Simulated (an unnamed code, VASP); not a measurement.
# Ni4N: VASP beside the unnamed code, part 2 of 3

Wanted: the spread between two codes on one cell, functional and k mesh.  The cell is taken from a series of runs on this material, whose earlier steps may have relaxed or scaled it; both programs get it as it stands.

VASP 6.6.1 and the unnamed code.

So far: Set-up; the unnamed code: single point, RPBE.

## Step 3: VASP: single point, RPBE

Level of this step: RPBE, spin-polarised from a ferromagnetic start; plane waves and PAW (Ni, N) (VASP).

The same cell, functional, mesh and smearing now go to VASP, with its own data sets and cutoff.

Lines of VASP's logs that name or quote its potential files are left out.

Contents of INCAR:

```
SYSTEM = Ni4N
PREC = Accurate
ENCUT = 520
EDIFF = 1E-06
NELM = 100
ISMEAR = -1
SIGMA = 0.1
LREAL = .FALSE.
ALGO = Normal
GGA = RP
NBANDS = 32
ISPIN = 2
MAGMOM = 0.68 0.25 0.25 0.25 0.03
LASPH = .TRUE.
LMAXMIX = 4
LORBIT = 11
LWAVE = .FALSE.
LCHARG = .FALSE.
KPAR = 4
ISIF = 2
```

Contents of POSCAR:

```
Ni4N
1.0
    3.7151390000      0.0000000000      0.0000000000
    0.0000000000      3.7151390000      0.0000000000
    0.0000000000      0.0000000000      3.7151390000
Ni N
4 1
Direct
    0.0000000000      0.0000000000      0.0000000000
    0.5000000000      0.5000000000      0.0000000000
    0.5000000000      0.0000000000      0.5000000000
    0.0000000000      0.5000000000      0.5000000000
    0.5000000000      0.5000000000      0.5000000000
```

Contents of KPOINTS:

```
Automatic mesh
0
Gamma
12 12 12
0 0 0
```

The projector-augmented-wave data sets are Ni and N (PBE family, release 64).

The run is started by

```
$ mpirun -np 4 vasp_std
```

Numbers of over 12 decimals in the logs are rounded to 6 here.

Output:

```text
[banner, memory and clock lines left out]
running    4 mpi-ranks, on    1 nodes
 distrk:  each k-point on    1 cores,    4 groups
 distr:  one band on    1 cores,    1 groups

 POSCAR found type information on POSCAR NiN
 POSCAR found :  2 types and       5 ions
|                                                                             |
|               ----> ADVICE to this user running VASP <----                  |
|                                                                             |
|     You enforced a specific xc type in the INCAR file but a different       |
|     [... a line on the potential file left out ...]
|     I HOPE YOU KNOW WHAT YOU ARE DOING!                                     |
|                                                                             |

 LDA part: xc-table for (Slater+PW92), standard interpolation
 POSCAR, INCAR and KPOINTS ok, starting setup
 FFT: planning ... GRIDC
 FFT: planning ... GRID_SOFT
 FFT: planning ... GRID
 WAVECAR not read
 entering main loop
       N       E                     dE             d eps       ncg     rms          rms(c)
DAV:   1     0.328259491470E+03    0.32826E+03   -0.19905E+04 11008   0.193E+03
DAV:   2    -0.164403177614E+01   -0.32990E+03   -0.30845E+03 10984   0.375E+02
DAV:   3    -0.319032340742E+02   -0.30259E+02   -0.28774E+02 11960   0.136E+02
DAV:   4    -0.327486613281E+02   -0.84543E+00   -0.84238E+00 11920   0.229E+01
DAV:   5    -0.327694448187E+02   -0.20783E-01   -0.20782E-01 13640   0.306E+00    0.260E+01
DAV:   6    -0.311557983811E+02    0.16136E+01   -0.42748E+01 12888   0.109E+02    0.255E+01
DAV:   7    -0.318977926700E+02   -0.74199E+00   -0.73634E+01 12312   0.114E+02    0.216E+01
DAV:   8    -0.273595264281E+02    0.45383E+01   -0.46478E+00 13208   0.544E+01    0.781E+00
DAV:   9    -0.284434708740E+02   -0.10839E+01   -0.80968E+00 14480   0.433E+01    0.175E+01
DAV:  10    -0.272858493944E+02    0.11576E+01   -0.49412E+00 12952   0.216E+01    0.195E+00
DAV:  11    -0.273201899320E+02   -0.34341E-01   -0.33215E-01 14472   0.642E+00    0.248E+00
DAV:  12    -0.272994651111E+02    0.20725E-01   -0.13448E-01 12472   0.615E+00    0.824E-01
DAV:  13    -0.273008383927E+02   -0.13733E-02   -0.67964E-03 11936   0.992E-01    0.577E-01
DAV:  14    -0.273019781059E+02   -0.11397E-02   -0.39965E-03 14320   0.928E-01    0.207E-01
DAV:  15    -0.273025212531E+02   -0.54315E-03   -0.42429E-03 16216   0.727E-01    0.381E-01
DAV:  16    -0.273024292792E+02    0.91974E-04   -0.37376E-04 12272   0.254E-01    0.312E-01
DAV:  17    -0.273022151448E+02    0.21413E-03   -0.43443E-04 14152   0.385E-01    0.155E-01
DAV:  18    -0.273021629687E+02    0.52176E-04   -0.10761E-04 16920   0.112E-01    0.776E-02
DAV:  19    -0.273021494693E+02    0.13499E-04   -0.10003E-04 14968   0.130E-01    0.376E-02
DAV:  20    -0.273021589077E+02   -0.94384E-05   -0.26175E-05 13024   0.639E-02    0.348E-02
DAV:  21    -0.273021562368E+02    0.26709E-05   -0.81166E-06  8856   0.456E-02    0.118E-02
DAV:  22    -0.273021569135E+02   -0.67674E-06   -0.32283E-06  7232   0.222E-02
   1 F= -.27302157E+02 E0= -.27175326E+02  d E =-.253663E+00  mag=     1.3805
```

OUTCAR, selected parts (step 3):

```text
ion  position               nearest neighbor table
   1  0.000  0.000  0.000-   2 2.63   3 2.63   4 2.63   3 2.63   4 2.63   2 2.63   4 2.63   4 2.63
                             2 2.63   3 2.63   3 2.63   2 2.63
   2  0.500  0.500  0.000-   5 1.86   5 1.86   4 2.63   1 2.63   3 2.63   4 2.63   3 2.63   1 2.63
                             3 2.63   3 2.63   1 2.63   4 2.63   4 2.63   1 2.63
   3  0.500  0.000  0.500-   5 1.86   5 1.86   4 2.63   1 2.63   1 2.63   2 2.63   2 2.63   4 2.63
                             2 2.63   2 2.63   1 2.63   4 2.63   1 2.63   4 2.63
   4  0.000  0.500  0.500-   5 1.86   5 1.86   3 2.63   1 2.63   1 2.63   2 2.63   1 2.63   3 2.63
                             1 2.63   2 2.63   3 2.63   2 2.63   2 2.63   3 2.63
   5  0.500  0.500  0.500-   2 1.86   3 1.86   4 1.86   2 1.86   3 1.86   4 1.86

  LATTYP: Found a simple cubic cell.
 ALAT       =     3.7151390000

 Subroutine GETGRP returns: Found 48 space group operations
 (whereof 48 operations were pure point group operations)

The static configuration has the point symmetry O_h .

 Found     84 irreducible k-points:

   k-points           NKPTS =     84   k-points in BZ     NKDIM =     84   number of bands    NBANDS=     32

   dimension x,y,z NGX =    28 NGY =   28 NGZ =   28
   dimension x,y,z NGXF=    56 NGYF=   56 NGZF=   56

   ENCUT  =  520.0 eV  38.22 Ry    6.18 a.u.   6.91  6.91  6.91*2*pi/ulx,y,z

   NELECT =      45.0000    total number of electrons

 k-points in reciprocal lattice and weights: Automatic mesh
   0.00000000  0.00000000  0.00000000       0.001
   0.08333333  0.00000000  0.00000000       0.003
   0.16666667  0.00000000  0.00000000       0.003
   0.25000000  0.00000000  0.00000000       0.003
   0.33333333  0.00000000  0.00000000       0.003
   0.41666667  0.00000000  0.00000000       0.003
   0.50000000  0.00000000  0.00000000       0.002
   0.08333333  0.08333333  0.00000000       0.007
   0.16666667  0.08333333  0.00000000       0.014
[...]
0.50000000  0.50000000  0.41666667       0.003
   0.50000000  0.50000000  0.50000000       0.001

 average (electrostatic) potential at core
       1 -81.9354       2 -82.6430       3 -82.6430       4 -82.6430       5 -61.5841

 E-fermi :   9.0430

 spin component 1
 k-point     1 :       0.0000    0.0000    0.0000
  band No.  band energies     occupation
    ...
     20       8.4031      0.99834
     21       8.5547      0.99248
     22       8.7710      0.93819
     23       8.7710      0.93819
     24       8.7710      0.93819
     25      10.9160      0.00000
     26      14.2028      0.00000
     27      14.2028      0.00000
     28      14.2028      0.00000
     29      16.2623      0.00000
    ...

 k-point     2 :       0.0833    0.0000    0.0000
  band No.  band energies     occupation
    ...
     20       8.3932      0.99850
     21       8.5308      0.99407
     22       8.7092      0.96570
     23       8.7092      0.96570
     24       8.7711      0.93816
     25      10.9751      0.00000
     26      13.7356      0.00000
     27      14.2909      0.00000
     28      14.2909      0.00000
     29      16.2884      0.00000
    ...

 k-point     3 :       0.1667    0.0000    0.0000
  band No.  band energies     occupation
    ...
     20       8.3571      0.99895
     21       8.4701      0.99676
     22       8.5416      0.99340
     23       8.5416      0.99340
     24       8.7712      0.93807
     25      11.1396      0.00000
     26      12.9629      0.00000
     27      14.5308      0.00000
     28      14.5308      0.00000
     29      16.3699      0.00000
    ...

 k-point     4 :       0.2500    0.0000    0.0000
  band No.  band energies     occupation
    ...
     20       8.2958      0.99943
     21       8.3533      0.99899
     22       8.3533      0.99899
     23       8.4111      0.99820
     24       8.7714      0.93795
     25      11.3335      0.00000
     26      12.3599      0.00000
     27      14.8604      0.00000
     28      14.8604      0.00000
     29      16.5156      0.00000
    ...

 k-point     5 :       0.3333    0.0000    0.0000
  band No.  band energies     occupation
    ...
     20       8.2726      0.99955
     21       8.3740      0.99876
     22       8.3958      0.99846
     23       8.3958      0.99846
     24       8.7717      0.93783
     25      11.3779      0.00000
     26      12.1292      0.00000
     27      15.1988      0.00000
     28      15.1988      0.00000
     29      16.7388      0.00000
    ...

 k-point     6 :       0.4167    0.0000    0.0000
  band No.  band energies     occupation
    ...
     20       8.2728      0.99955
     21       8.3514      0.99901
     22       8.4395      0.99761
     23       8.4395      0.99761
     24       8.7718      0.93773
     25      11.2832      0.00000
     26      12.1708      0.00000
     27      15.4574      0.00000
     28      15.4574      0.00000
     29      17.0492      0.00000
    ...

  Total        2.6984004      2.6984004      2.6984004     -0.0000000      0.0000000     -0.0000000
  in kB       84.3124621     84.3124621     84.3124621     -0.0000000      0.0000000     -0.0000000
  external PRESSURE =      84.3124621 kB  Pullay stress =       0.0000000 kB

  energy-cutoff  :      520.00
  volume of cell :       51.28
      direct lattice vectors                 reciprocal lattice vectors
     3.715139000  0.000000000  0.000000000     0.269168933  0.000000000  0.000000000
     0.000000000  3.715139000  0.000000000     0.000000000  0.269168933  0.000000000
     0.000000000  0.000000000  3.715139000     0.000000000  0.000000000  0.269168933

 POSITION                                       TOTAL-FORCE (eV/Angst)
 -----------------------------------------------------------------------------------
      0.00000      0.00000      0.00000         0.000000      0.000000      0.000000
      1.85757      1.85757      0.00000         0.000000      0.000000      0.000000
      1.85757      0.00000      1.85757         0.000000      0.000000      0.000000
      0.00000      1.85757      1.85757         0.000000      0.000000      0.000000
      1.85757      1.85757      1.85757         0.000000      0.000000      0.000000
 -----------------------------------------------------------------------------------
    total drift:                                0.000000      0.000000      0.000000

  FREE ENERGIE OF THE ION-ELECTRON SYSTEM (eV)
  ---------------------------------------------------
  free  energy   TOTEN  =       -27.3021569135 eV

  energy  without entropy=      -27.0484942941  energy(sigma->0) =      -27.17532560

 total charge
# of ion       s       p       d       tot
------------------------------------------
    1        0.406   0.357   8.342   9.105
    2        0.450   0.583   8.419   9.453
    3        0.450   0.583   8.419   9.453
    4        0.450   0.583   8.419   9.453
    5        1.249   2.516   0.000   3.765
--------------------------------------------------
tot          3.006   4.622  33.600  41.229

 magnetization (x)
# of ion       s       p       d       tot
------------------------------------------
    1       -0.002  -0.003   0.672   0.667
    2        0.000  -0.003   0.240   0.238
    3        0.000  -0.003   0.240   0.238
    4        0.000  -0.003   0.240   0.238
    5        0.000   0.025   0.000   0.025
--------------------------------------------------
tot         -0.001   0.014   1.391   1.405

[... 6 further parts left out ...]
```

The run ends at a pressure of 8.43 GPa.

## Step 4: Side by side

Known differences besides the PAW data sets themselves: VASP starts from the moments at which the unnamed code ended; the data sets hold 77 valence electrons in the unnamed code (default PAW (the set named soft_2) files) and 45 in VASP; the cutoff is 420 eV in the unnamed code and 520 eV in VASP; the unnamed code makes its cores anew for this functional, VASP keeps those of its PBE data sets; site moments are counted in spheres of each program's own size. Total energies have different zeros and are not compared.

Compared:

| quantity | unnamed code | VASP | difference |
| --- | --- | --- | --- |
| total moment (μB) | 1.42 | 1.38 | +0.04 |
| moment on Ni1 (μB) | 0.68 | 0.67 | +0.02 |
| moment on Ni2 (μB) | 0.25 | 0.24 | +0.01 |
| moment on Ni3 (μB) | 0.25 | 0.24 | +0.01 |
| moment on Ni4 (μB) | 0.25 | 0.24 | +0.01 |

## Step 5: unnamed code: single point, LDA

With cell and atoms fixed, the geometry can't cause a difference; cores, projectors, grids and the points listed under the comparison can.

The cell is taken from a series of runs on this material, whose earlier steps may have relaxed or scaled it; both programs get it as it stands.

Contents of input.yaml:

```yaml
crystal:
  lattice:
    - [3.715139, 0.0, 0.0]
    - [0.0, 3.715139, 0.0]
    - [0.0, 0.0, 3.715139]
  atoms:
    - { symbol: Ni, position: [0.0, 0.0, 0.0], spin: 0.7 }
    - { symbol: Ni, position: [0.5, 0.5, 0.0], spin: 0.2 }
    - { symbol: Ni, position: [0.5, 0.0, 0.5], spin: 0.2 }
    - { symbol: Ni, position: [0.0, 0.5, 0.5], spin: 0.2 }
    - { symbol: "N", position: [0.5, 0.5, 0.5] }
magnetization:
  spin_polarized: true
kpoints:
  mp_grid: { grid: [12, 12, 12] }
  band_path:
    path:
      - [0.0, 0.0, 0.0]
      - [0.0, 0.5, 0.0]
      - [0.5, 0.5, 0.0]
      - [0.0, 0.0, 0.0]
      - [0.5, 0.5, 0.5]
      - [0.0, 0.5, 0.0]
      - [0.5, 0.5, 0.5]
    npoints: 11
hamiltonian:
  xc: lda
scf:
  occupations: { method: fermi_dirac, width: 0.1 }
  lower_state_search: "off"
output:
  write_bands: true
  eigenstates:
    nscf_kmesh: { grid: [12, 12, 12] }
    top_band: c78
    exchange_couplings: { magnetic: [{ species: Ni }], moments: rigid }
checkpoint:
  read: ground.run
  write: this.run
  compress: false
  write_wavefunctions: false
  write_every: 100000
```

The run is started by

```
$ dft run input.yaml --threads 4 --pin off --max-ram 8192MiB --backend cpu --events-out ev --progress --plain --runs-dir out
```

Output:

```text
[...]
Crystal: 5 atoms, lattice volume = 51.277 Å³
Basis set: ecut = 420 eV, 1021 PW (Γ)
Bands: 47, of which v1, the nominal top of the filled ones, is band 39 counted from 1 (38 counted from 0)
Symmetry: 48 space group operations
[...]
k-points: 84 of 1728
[...]
k-point 0 ↑: bands = [... 35 lower, 15.7817, 15.8921, 16.1593, 16.1593, 16.1593, 18.2849, 21.4058, 21.4058, ... 4 higher]
  k-point 1 ↑: bands = [... 35 lower, 15.7714, 15.8678, 16.0948, 16.0948, 16.1594, 18.3408, 20.9508, 21.4974, ... 4 higher]
  k-point 2 ↑: bands = [... 35 lower, 15.7274, 15.8124, 15.9204, 15.9204, 16.1595, 18.4976, 20.1942, 21.7464, ... 4 higher]
  k-point 83 ↓: bands = [... 35 lower, 15.9871, 15.9871, 15.9871, 16.4415, 16.4415, 18.1452, 18.1452, 18.1452, ... 4 higher]
[key lines of the parts left out:]
SCF converged after 15 iterations
Magnetization: 1.2106 μB (39.1053 up, 37.8947 down)
Free energy (F): -23467.221710 eV
Fermi energy:    16.343035 eV
```

The job ended after 44 s (4 threads of Intel Xeon Platinum 8375C at 2.90GHz (Ice Lake), shared host; peak memory 1 GiB).

## Step 6: VASP: single point, LDA

The same cell, functional (in two slightly different forms), mesh and smearing now go to VASP, with its own data sets and cutoff.

Edit INCAR of step 3 so:

```diff
@@ -9,6 +9,6 @@
 ALGO = Normal
-GGA = RP
+GGA = CA
 NBANDS = 32
 ISPIN = 2
-MAGMOM = 0.68 0.25 0.25 0.25 0.03
+MAGMOM = 0.6 0.2 0.2 0.2 0.02
 LASPH = .TRUE.
```

POSCAR is that of step 3.

KPOINTS is that of step 3.

Potentials, in the order of the species: Ni and N (LDA family, release 64).

The run is started by

```
$ mpirun -np 4 vasp_std
```

Output:

```text
[banner, memory and clock lines left out]
running    4 mpi-ranks, on    1 nodes
[...]
LDA part: xc-table for (Slater(with rela. corr.)+CA(PZ))
 , standard interpolation
 POSCAR, INCAR and KPOINTS ok, starting setup
[...]
entering main loop
       N       E                     dE             d eps       ncg     rms          rms(c)
DAV:   1     0.323578459324E+03    0.32358E+03   -0.19829E+04 11008   0.194E+03
DAV:   2    -0.964584354387E+01   -0.33322E+03   -0.31194E+03 10968   0.376E+02
DAV:   3    -0.405134916398E+02   -0.30868E+02   -0.29310E+02 11976   0.138E+02
DAV:   4    -0.413238262685E+02   -0.81033E+00   -0.80713E+00 12048   0.224E+01
[...]
DAV:  19    -0.353370213752E+02   -0.65454E-06   -0.14493E-05 12224   0.363E-02    0.135E-02
DAV:  20    -0.353370238560E+02   -0.24808E-05   -0.19673E-05  7768   0.444E-02    0.264E-02
DAV:  21    -0.353370236815E+02    0.17451E-06   -0.15661E-06  7320   0.163E-02
   1 F= -.35337024E+02 E0= -.35204232E+02  d E =-.265583E+00  mag=     1.0558
```

OUTCAR, selected parts (step 6):

```text
  Total       -4.4168427     -4.4168427     -4.4168427      0.0000000      0.0000000     -0.0000000
  in kB     -138.0057919   -138.0057919   -138.0057919      0.0000000      0.0000000     -0.0000000
  external PRESSURE =    -138.0057919 kB  Pullay stress =       0.0000000 kB

  FREE ENERGIE OF THE ION-ELECTRON SYSTEM (eV)
  ---------------------------------------------------
  free  energy   TOTEN  =       -35.3370236815 eV

  energy  without entropy=      -35.0714402862  energy(sigma->0) =      -35.20423198

 magnetization (x)
# of ion       s       p       d       tot
------------------------------------------
    1       -0.001   0.000   0.542   0.542
    2        0.000  -0.001   0.168   0.167
    3        0.000  -0.001   0.168   0.167
    4        0.000  -0.001   0.168   0.167
    5       -0.000   0.016   0.000   0.016
--------------------------------------------------
tot         -0.000   0.013   1.045   1.058

[... 3 parts as in an earlier step ...]

[... 1 further part left out ...]
[key lines of the parts left out:]
E-fermi :   8.5751
```

The run ends at a pressure of -13.80 GPa.

[end of part 2 of 3]

[Lines on the potential files, build, host, timing and source positions are cut from VASP's logs without a mark.]

[Logs are printed without paths, hosts, clocks, repeated set-up lines and the standing remarks that a program may print on its own settings, such as how far it seeks lower states.]

[Hosts, paths, dates, database ids (printed as entryN), source tags and the programs' standing remarks are cut or masked in the printed files.]
